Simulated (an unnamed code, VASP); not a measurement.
**One calculation of NbRu3, two programs**

```
Nb Ru
1.0
     3.88000    0.00000    0.00000
     0.00000    3.88000    0.00000
     0.00000    0.00000    3.88000
Nb Ru
1 3
Direct
  0.00000 0.00000 0.00000
  0.00000 0.50000 0.50000
  0.50000 0.00000 0.50000
  0.50000 0.50000 0.00000
```

Alike in both runs: task electric field gradients; functional PBE; k mesh 9 × 9 × 9; occupations fermi-dirac, width 0.05 eV; no spin polarisation.

|  | VASP | unnamed code |
| --- | --- | --- |
| version | VASP 6.6.1 | unnamed code |
| potentials or method | VASP PAW PBE potentials, release 64 (Nb_sv, Ru_pv), cutoff 520 eV | all-electron PAW with datasets made for the crystal, scalar-relativistic |

|  | VASP | unnamed code | unnamed code less VASP |
| --- | --- | --- | --- |
| pressure (GPa) | 2.9 | 3.1 | +0.16 |
| Vzz of the field gradient on the site that differs most (V/Å²) | -14.2 | -6.8 | +7.42 |

The unnamed code ran all-electron here, so the differences hold the error of VASP's frozen core and of both bases. The unnamed code warned: «gradients_without_spin_orbit».
